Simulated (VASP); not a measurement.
# Driving VASP from ASE on Hf, part 2 of 3

Do ASE scripts that read Hf from different structure formats give one answer, and do several routes find one equilibrium volume? All runs use PBE. Left out of this account: 1 further run (self-consistent run: a reference on another mesh). This is not the structure that Hf takes at ambient conditions. The start is a cell from a database of measured crystal structures.

VASP 6.6.1; PBE; plane waves and PAW (Hf_pv).

So far. Step 2 (A single point (PBE, through ASE)): The pressure is -5.32 GPa and the largest force 0.000 eV/Å, so the cell is not at a minimum at these settings. Step 3 (Total energy, forces and stress (PBE, through ASE)): The energy lies +3.12 meV an atom from the first script, since this cell and mesh sample the zone at other points.

**4. Relaxing cell and atoms (PBE, through ASE)**

System of this step: Hf. The structure is cubic, space group Im-3m (No. 229). The conventional cell has a = 3.610 Å, b = 3.610 Å, c = 3.610 Å, α = 90.00°, β = 90.00°, γ = 90.00°. Hf has 8 Hf at 3.13 Å nearest.

Properties are meant for the cell that this level of theory prefers, so cell and atoms are relaxed first (ISIF = 3) until forces and stress are small; EDIFFG sets the threshold.

run.py reads:

```python
import numpy as np
from ase.calculators.vasp import Vasp
from ase import Atoms

atoms = Atoms(['Hf'],
              cell=[[-1.805, 1.805, 1.805], [1.805, -1.805, 1.805], [1.805, 1.805, -1.805]],
              scaled_positions=[[0.0, 0.0, 0.0]],
              pbc=True)

calc = Vasp(
    xc='pbe',
    pp='PBE',
    prec='Accurate',
    encut=400,
    ediff=1e-06,
    nelm=100,
    ismear=-1,
    sigma=0.05,
    lreal=False,
    algo='Normal',
    nbands=11,
    lasph=True,
    lorbit=11,
    lwave=False,
    lcharg=False,
    kpar=2,
    ibrion=2,
    nsw=60,
    isif=3,
    ediffg=-0.01,
    pp_version='64',
    setups={'Hf': '_pv'},
    kpts=(15, 15, 15),
    gamma=True,
    txt='vasp.out',
)
atoms.calc = calc

print("energy (eV):", round(atoms.get_potential_energy(), 6))
print("Fermi level (eV):", round(calc.get_fermi_level(), 4))
print("forces (eV/A):")
print(np.round(atoms.get_forces(), 4))
print("stress (GPa, Voigt, tension positive):", np.round(atoms.get_stress() * 160.21766, 3))
print("cell (A, degrees):", np.round(atoms.cell.cellpar(), 4))
print("volume (A^3):", round(atoms.get_volume(), 4))
print("positions:")
print(np.round(atoms.get_scaled_positions(), 5))
```

PAW data sets: Hf_pv (PBE family, release 64).

Started as:

```sh
> export ASE_VASP_COMMAND="mpirun -np 2 vasp_std"
> python run.py
```

The program printed:

```text
energy (eV): -9.743117
Fermi level (eV): 4.6443
forces (eV/A):
[[ 0. -0.  0.]]
stress (GPa, Voigt, tension positive): [-0.068 -0.068 -0.068  0.    -0.     0.   ]
cell (A, degrees): [  3.0659   3.0659   3.0659 109.4712 109.4712 109.4712]
volume (A^3): 22.1838
positions:
[[0. 0. 0.]]
```

Run time: 10 s. Hardware: 2 MPI ranks of Intel Xeon 6975P-C (Granite Rapids), shared host; peak memory 0.27 GiB.

ASE turned this into the INCAR:

```
ENCUT = 400.000000
SIGMA = 0.050000
EDIFF = 1.00e-06
EDIFFG = -1.00e-02
ALGO = Normal
GGA = PE
PREC = Accurate
IBRION = 2
ISIF = 3
ISMEAR = -1
KPAR = 2
LORBIT = 11
NBANDS = 11
NELM = 100
NSW = 60
LASPH = .TRUE.
LCHARG = .FALSE.
LWAVE = .FALSE.
LREAL = .FALSE.
```

ASE turned this into the KPOINTS:

```
KPOINTS created by Atomic Simulation Environment
0
Gamma
15 15 15
0 0 0
```

vasp.out:

```text
[... set-up lines as in an earlier step ...]
 entering main loop
       N       E                     dE             d eps       ncg     rms          rms(c)
[... 11 cycles as in an earlier step ...]
   1 F= -.97281722E+01 E0= -.97195150E+01  d E =-.972817E+01
 curvature:   0.00 expect dE= 0.000E+00 dE for cont linesearch  0.000E+00
 trial: gam= 0.00000 g(F)=  0.334E-62 g(S)=  0.882E-01 ort = 0.000E+00 (trialstep = 0.100E+01)
 search vector abs. value=  0.882E-01
 bond charge predicted
       N       E                     dE             d eps       ncg     rms          rms(c)
DAV:   1    -0.103147537871E+02   -0.58658E+00   -0.13367E+01  2712   0.296E+01    0.653E+00
DAV:   2    -0.986726926670E+01    0.44748E+00   -0.52888E-01  2724   0.636E+00    0.270E+00
DAV:   3    -0.972803948911E+01    0.13923E+00   -0.37186E-01  2859   0.464E+00    0.135E+00
DAV:   4    -0.972766219842E+01    0.37729E-03   -0.80736E-03  3413   0.655E-01    0.481E-01
DAV:   5    -0.972740293498E+01    0.25926E-03   -0.60604E-04  3223   0.196E-01    0.749E-02
DAV:   6    -0.972740395083E+01   -0.10158E-05   -0.40012E-05  3009   0.506E-02    0.148E-02
DAV:   7    -0.972740309409E+01    0.85674E-06   -0.24469E-06  2945   0.125E-02
   2 F= -.97274031E+01 E0= -.97199196E+01  d E =0.769130E-03
[...]
3 F= -.97511072E+01 E0= -.97431081E+01  d E =-.229350E-01
 curvature:  -0.24 expect dE=-0.469E-05 dE for cont linesearch -0.469E-05
 ZBRENT: interpolating
 opt :   0.5137  next Energy=    -9.751112 (dE=-0.229E-01)
 bond charge predicted
       N       E                     dE             d eps       ncg     rms          rms(c)
DAV:   1    -0.975116465442E+01   -0.57936E-04   -0.13583E-03  2733   0.293E-01    0.667E-02
DAV:   2    -0.975111785137E+01    0.46803E-04   -0.57499E-05  2811   0.638E-02    0.251E-02
DAV:   3    -0.975110446226E+01    0.13389E-04   -0.35850E-05  2796   0.443E-02    0.104E-02
DAV:   4    -0.975110465592E+01   -0.19366E-06   -0.33840E-07  1860   0.555E-03
   4 F= -.97511047E+01 E0= -.97431169E+01  d E =-.229324E-01
 curvature:  -0.23 expect dE=-0.286E-05 dE for cont linesearch -0.286E-05
 trial: gam= 0.00000 g(F)=  0.633E-62 g(S)=  0.127E-04 ort =-0.106E-02 (trialstep = 0.903E+00)
 search vector abs. value=  0.127E-04
 reached required accuracy - stopping structural energy minimisation
```

From OUTCAR (step 4):

```text
The static configuration has the point symmetry O_h .

 Found    120 irreducible k-points:

   NELECT =      10.0000    total number of electrons

 E-fermi :   4.6443

 k-point     1 :       0.0000    0.0000    0.0000
  band No.  band energies     occupation
      1     -25.1653      2.00000
      2     -25.1653      2.00000
      3     -25.1653      2.00000
      4      -2.4315      2.00000
      5       6.1702      0.00000
      6       6.1702      0.00000
      7       6.1702      0.00000
      8       8.9745      0.00000
      9       8.9745      0.00000
    ...

 k-point     2 :       0.0667    0.0000    0.0000
  band No.  band energies     occupation
      1     -25.2044      2.00000
      2     -25.1775      2.00000
      3     -25.1655      2.00000
      4      -2.2653      2.00000
      5       6.0521      0.00000
      6       6.1244      0.00000
      7       6.3338      0.00000
      8       8.7828      0.00000
      9       8.9721      0.00000
    ...

  Total        0.0093561      0.0093561      0.0093561      0.0000000      0.0000000      0.0000000
  in kB        0.6757280      0.6757280      0.6757280      0.0000000      0.0000000      0.0000000
  external PRESSURE =       0.6757280 kB  Pullay stress =       0.0000000 kB

  energy-cutoff  :      400.00
  volume of cell :       22.18
      direct lattice vectors                 reciprocal lattice vectors
    -1.770076074  1.770076074  1.770076074     0.000000000  0.282473735  0.282473735
     1.770076074 -1.770076074  1.770076074     0.282473735  0.000000000  0.282473735
     1.770076074  1.770076074 -1.770076074     0.282473735  0.282473735  0.000000000

 POSITION                                       TOTAL-FORCE (eV/Angst)
 -----------------------------------------------------------------------------------
      0.00000     -0.00000      0.00000         0.000000     -0.000000      0.000000
 -----------------------------------------------------------------------------------
    total drift:                                0.000000      0.000000      0.000000

  FREE ENERGIE OF THE ION-ELECTRON SYSTEM (eV)
  ---------------------------------------------------
  free  energy   TOTEN  =        -9.7511046559 eV

  energy  without entropy=       -9.7351291750  energy(sigma->0) =       -9.74311692

 reached required accuracy - stopping structural energy minimisation

 total charge
# of ion       s       p       d       tot
------------------------------------------
    1        0.385   6.363   1.599   8.346

[... 7 parts as in an earlier step ...]

[... 5 further parts left out ...]
```

The run keeps the 48 symmetry operations of its start, so it cannot find a distortion of lower symmetry.

Relaxation path:

| step | energy less that of the first step (eV) | largest force (eV/Å) | pressure (GPa) | volume (Å³) |
| --- | --- | --- | --- | --- |
| 1 | 0.0000 | 0.0000 | -5.32 | 23.52 |
| 2 | 0.0008 | 0.0000 | 6.46 | 20.96 |
| 3 | -0.0229 | 0.0000 | -0.08 | 22.21 |
| 4 | -0.0229 | 0.0000 | 0.07 | 22.18 |

```
conventional cell, symmetrised  before  after  change
                         a (Å)   3.610  3.540  -1.9 %
                         b (Å)   3.610  3.540  -1.9 %
                         c (Å)   3.610  3.540  -1.9 %
              volume (Å³/atom)   23.52  22.18  -5.7 %
```

Final coordinates:

```xyz
1
Lattice="-1.7701 1.7701 1.7701 1.7701 -1.7701 1.7701 1.7701 1.7701 -1.7701" Properties=species:S:1:pos:R:3 pbc="T T T"
Hf    0.0000    0.0000    0.0000
```

Numbers from this step:

| Item | Value |
| --- | --- |
| electrons | 10 |
| bands | 11 |
| irreducible k-points | 120 |
| free energy (TOTEN) | -9.751 eV |
| energy at zero smearing | -9.743 eV |
| Fermi energy | 4.644 eV |
| pressure | 0.06757 GPa |
| SCF cycles over all ionic steps | 28 |

It ends with forces that vanish by symmetry and a pressure of 0.07 GPa.

**5. Energy against volume, from ASE (PBE)**

An ASE loop scales the volume and fits the energies, which gives the bulk modulus from energies alone.

run.py reads:

```python
import numpy as np
from ase.calculators.vasp import Vasp
from ase.io import read
from ase.eos import EquationOfState
from ase.units import GPa

atoms = read('structure.vasp')

calc = Vasp(
    xc='pbe',
    pp='PBE',
    prec='Accurate',
    encut=400,
    ediff=1e-06,
    nelm=100,
    ismear=-1,
    sigma=0.05,
    lreal=False,
    algo='Normal',
    nbands=11,
    lasph=True,
    lorbit=11,
    lwave=False,
    lcharg=False,
    kpar=2,
    isif=2,
    pp_version='64',
    setups={'Hf': '_pv'},
    kpts=(15, 15, 15),
    gamma=True,
    txt='vasp.out',
)
atoms.calc = calc

cell, volumes, energies = atoms.get_cell(), [], []
for x in [0.94, 0.96, 0.98, 1.0, 1.02, 1.04, 1.06]:
    atoms.set_cell(cell * x ** (1 / 3), scale_atoms=True)
    volumes.append(atoms.get_volume())
    energies.append(atoms.get_potential_energy())
    print(f"{x:.2f}  V = {volumes[-1]:.4f} A^3  E = {energies[-1]:.6f} eV")
v0, e0, b0 = EquationOfState(volumes, energies, eos="birchmurnaghan").fit()
print(f"V0 = {v0:.4f} A^3  E0 = {e0:.6f} eV  B0 = {b0 / GPa:.2f} GPa")
```

structure.vasp reads:

```
Hf
1.0
   -1.8050000000      1.8050000000      1.8050000000
    1.8050000000     -1.8050000000      1.8050000000
    1.8050000000      1.8050000000     -1.8050000000
Hf
1
Direct
    0.0000000000      0.0000000000      0.0000000000
```

The program printed:

```text
0.94  V = 22.1116 A^3  E = -9.742320 eV
0.96  V = 22.5820 A^3  E = -9.740426 eV
0.98  V = 23.0525 A^3  E = -9.732641 eV
1.00  V = 23.5229 A^3  E = -9.719515 eV
1.02  V = 23.9934 A^3  E = -9.701473 eV
1.04  V = 24.4639 A^3  E = -9.679030 eV
1.06  V = 24.9343 A^3  E = -9.652535 eV
V0 = 22.2030 A^3  E0 = -9.742440 eV  B0 = 102.16 GPa
```

Elapsed: 28 s, on 2 MPI ranks; peak memory 0.27 GiB.

ASE turned this into the INCAR:

```
ENCUT = 400.000000
SIGMA = 0.050000
EDIFF = 1.00e-06
ALGO = Normal
GGA = PE
PREC = Accurate
ISIF = 2
ISMEAR = -1
KPAR = 2
LORBIT = 11
NBANDS = 11
NELM = 100
LASPH = .TRUE.
LCHARG = .FALSE.
LWAVE = .FALSE.
LREAL = .FALSE.
```

ASE turned this into the KPOINTS:

```
KPOINTS created by Atomic Simulation Environment
0
Gamma
15 15 15
0 0 0
```

VASP's own log, vasp.out (the last of its runs):

```text
[banner, memory and clock lines left out]
running    2 mpi-ranks, on    1 nodes
 distrk:  each k-point on    1 cores,    2 groups
 distr:  one band on    1 cores,    1 groups

 POSCAR found type information on POSCAR Hf
 POSCAR found :  1 types and       1 ions
 LDA part: xc-table for (Slater+PW92), standard interpolation
 POSCAR, INCAR and KPOINTS ok, starting setup
 FFT: planning ... GRIDC
 FFT: planning ... GRID_SOFT
 FFT: planning ... GRID
 WAVECAR not read
 WARNING: random wavefunctions but no delay for mixing, default for NELMDL
 entering main loop
       N       E                     dE             d eps       ncg     rms          rms(c)
DAV:   1     0.977116060131E+01    0.97712E+01   -0.49325E+03  2688   0.672E+02
DAV:   2    -0.967884169211E+01   -0.19450E+02   -0.18867E+02  3245   0.134E+02
DAV:   3    -0.100861344706E+02   -0.40729E+00   -0.40335E+00  3220   0.138E+01
DAV:   4    -0.100880166519E+02   -0.18822E-02   -0.18818E-02  3020   0.118E+00
DAV:   5    -0.100880312169E+02   -0.14565E-04   -0.14565E-04  3347   0.881E-02    0.432E+01
DAV:   6    -0.976394619831E+01    0.32409E+00   -0.29576E-01  2898   0.384E+00    0.245E+01
DAV:   7    -0.966647148932E+01    0.97475E-01   -0.36294E-01  2988   0.414E+00    0.109E+00
DAV:   8    -0.966202907478E+01    0.44424E-02   -0.23549E-02  2928   0.112E+00    0.154E-01
DAV:   9    -0.966196384096E+01    0.65234E-04   -0.42656E-04  3171   0.177E-01    0.590E-02
DAV:  10    -0.966197120213E+01   -0.73612E-05   -0.45980E-05  3200   0.502E-02    0.337E-02
DAV:  11    -0.966197036514E+01    0.83699E-06   -0.54669E-06  3125   0.170E-02
   1 F= -.96619704E+01 E0= -.96525351E+01  d E =-.188705E-01
```

From OUTCAR (step 5):

```text
   ENCUT  =  400.0 eV  29.40 Ry    5.42 a.u.   5.20  5.20  5.20*2*pi/ulx,y,z

   NELECT =      10.0000    total number of electrons

 E-fermi :   3.8852

 k-point     1 :       0.0000    0.0000    0.0000
  band No.  band energies     occupation
      1     -26.3871      2.00000
      2     -26.3871      2.00000
      3     -26.3871      2.00000
      4      -2.8054      2.00000
      5       5.3023      0.00000
      6       5.3023      0.00000
      7       5.3023      0.00000
      8       7.7796      0.00000
      9       7.7796      0.00000
    ...

  Total       -1.5031015     -1.5031015     -1.5031015      0.0000000     -0.0000000      0.0000000
  in kB      -96.5831640    -96.5831640    -96.5831640      0.0000000     -0.0000000      0.0000000
  external PRESSURE =     -96.5831640 kB  Pullay stress =       0.0000000 kB

 POSITION                                       TOTAL-FORCE (eV/Angst)
 -----------------------------------------------------------------------------------
      0.00000      0.00000      0.00000        -0.000000     -0.000000     -0.000000
 -----------------------------------------------------------------------------------
    total drift:                                0.000000      0.000000     -0.000000

  FREE ENERGIE OF THE ION-ELECTRON SYSTEM (eV)
  ---------------------------------------------------
  free  energy   TOTEN  =        -9.6619703651 eV

  energy  without entropy=       -9.6430998676  energy(sigma->0) =       -9.65253512

[... 4 parts as in an earlier step ...]

[... 12 further parts left out ...]
```

This step gave:

```yaml
bulk_modulus: 102.2 GPa
equilibrium_volume_of_the_fit: 22.20 Å³/atom
```

The fitted volume lies +0.09 % from the relaxed one.

**6. Relaxation driven by ASE (PBE)**

Here ASE drives the relaxation and calls VASP for forces and stress at each step.

run.py reads:

```python
import numpy as np
from ase.calculators.vasp import Vasp
from ase import Atoms
from ase.optimize import BFGS
from ase.filters import FrechetCellFilter

atoms = Atoms(['Hf'],
              cell=[[-1.805, 1.805, 1.805], [1.805, -1.805, 1.805], [1.805, 1.805, -1.805]],
              scaled_positions=[[0.0, 0.0, 0.0]],
              pbc=True)

calc = Vasp(
    xc='pbe',
    pp='PBE',
    prec='Accurate',
    encut=400,
    ediff=1e-06,
    nelm=100,
    ismear=-1,
    sigma=0.05,
    lreal=False,
    algo='Normal',
    nbands=11,
    lasph=True,
    lorbit=11,
    lwave=False,
    lcharg=False,
    kpar=2,
    isif=2,
    pp_version='64',
    setups={'Hf': '_pv'},
    kpts=(15, 15, 15),
    gamma=True,
    txt='vasp.out',
)
atoms.calc = calc

BFGS(FrechetCellFilter(atoms)).run(fmax=0.02, steps=30)
print("cell (A, degrees):", np.round(atoms.cell.cellpar(), 4))
print("volume (A^3):", round(atoms.get_volume(), 4))
print("energy (eV):", round(atoms.get_potential_energy(), 6))
print("Fermi level (eV):", round(calc.get_fermi_level(), 4))
print("forces (eV/A):")
print(np.round(atoms.get_forces(), 4))
print("stress (GPa, Voigt, tension positive):", np.round(atoms.get_stress() * 160.21766, 3))
```

The program printed:

```text
Step     Time          Energy          fmax
BFGS:    0 --:--:--       -9.728172        0.780706
BFGS:    1 --:--:--       -9.746554        0.337296
BFGS:    2 --:--:--       -9.750407        0.014232
cell (A, degrees): [  3.0656   3.0656   3.0656 109.4712 109.4712 109.4712]
volume (A^3): 22.1772
energy (eV): -9.742422
Fermi level (eV): 4.6465
forces (eV/A):
[[ 0. -0.  0.]]
stress (GPa, Voigt, tension positive): [-0.103 -0.103 -0.103  0.    -0.    -0.   ]
```

It took 13 s on 2 MPI ranks; peak memory 0.25 GiB.

The INCAR that ASE wrote:

```
ENCUT = 400.000000
SIGMA = 0.050000
EDIFF = 1.00e-06
ALGO = Normal
GGA = PE
PREC = Accurate
ISIF = 2
ISMEAR = -1
KPAR = 2
LORBIT = 11
NBANDS = 11
NELM = 100
LASPH = .TRUE.
LCHARG = .FALSE.
LWAVE = .FALSE.
LREAL = .FALSE.
```

ASE turned this into the KPOINTS:

```
KPOINTS created by Atomic Simulation Environment
0
Gamma
15 15 15
0 0 0
```

VASP's own log, vasp.out (the last of its runs):

```text
[... set-up lines as in an earlier step ...]
 entering main loop
       N       E                     dE             d eps       ncg     rms          rms(c)
DAV:   1     0.997091572795E+01    0.99709E+01   -0.50719E+03  2680   0.686E+02
DAV:   2    -0.972551451466E+01   -0.19696E+02   -0.19119E+02  3310   0.137E+02
DAV:   3    -0.100854943219E+02   -0.35998E+00   -0.35318E+00  3307   0.130E+01
DAV:   4    -0.100868765183E+02   -0.13822E-02   -0.13820E-02  2992   0.976E-01
DAV:   5    -0.100868846508E+02   -0.81326E-05   -0.81327E-05  3308   0.652E-02    0.449E+01
DAV:   6    -0.983522573763E+01    0.25166E+00   -0.21435E-01  2910   0.342E+00    0.261E+01
DAV:   7    -0.975407905882E+01    0.81147E-01   -0.30086E-01  3006   0.392E+00    0.115E+00
DAV:   8    -0.975038226868E+01    0.36968E-02   -0.19549E-02  2961   0.101E+00    0.908E-02
DAV:   9    -0.975040230878E+01   -0.20040E-04   -0.26643E-04  3371   0.142E-01    0.485E-02
DAV:  10    -0.975040627692E+01   -0.39681E-05   -0.18909E-05  3096   0.342E-02    0.263E-02
DAV:  11    -0.975040654922E+01   -0.27230E-06   -0.23878E-06  3108   0.116E-02
   1 F= -.97504065E+01 E0= -.97424220E+01  d E =-.159691E-01
```

[end of part 2 of 3]

[Lines on the potential files, build, host, timing and source positions are cut from VASP's logs without a mark.]

[Logs are printed without paths, hosts, clocks, repeated set-up lines and the standing remarks that a program may print on its own settings, such as how far it seeks lower states.]

[Hosts, paths, dates, database ids (printed as entryN), source tags and the programs' standing remarks are cut or masked in the printed files.]

[A measured line is paired with the nearest computed mode of its activity, which favours agreement.]

[In band tables of VASP the shares of atoms and orbitals are scaled to a sum of 1 inside the atoms' spheres.]
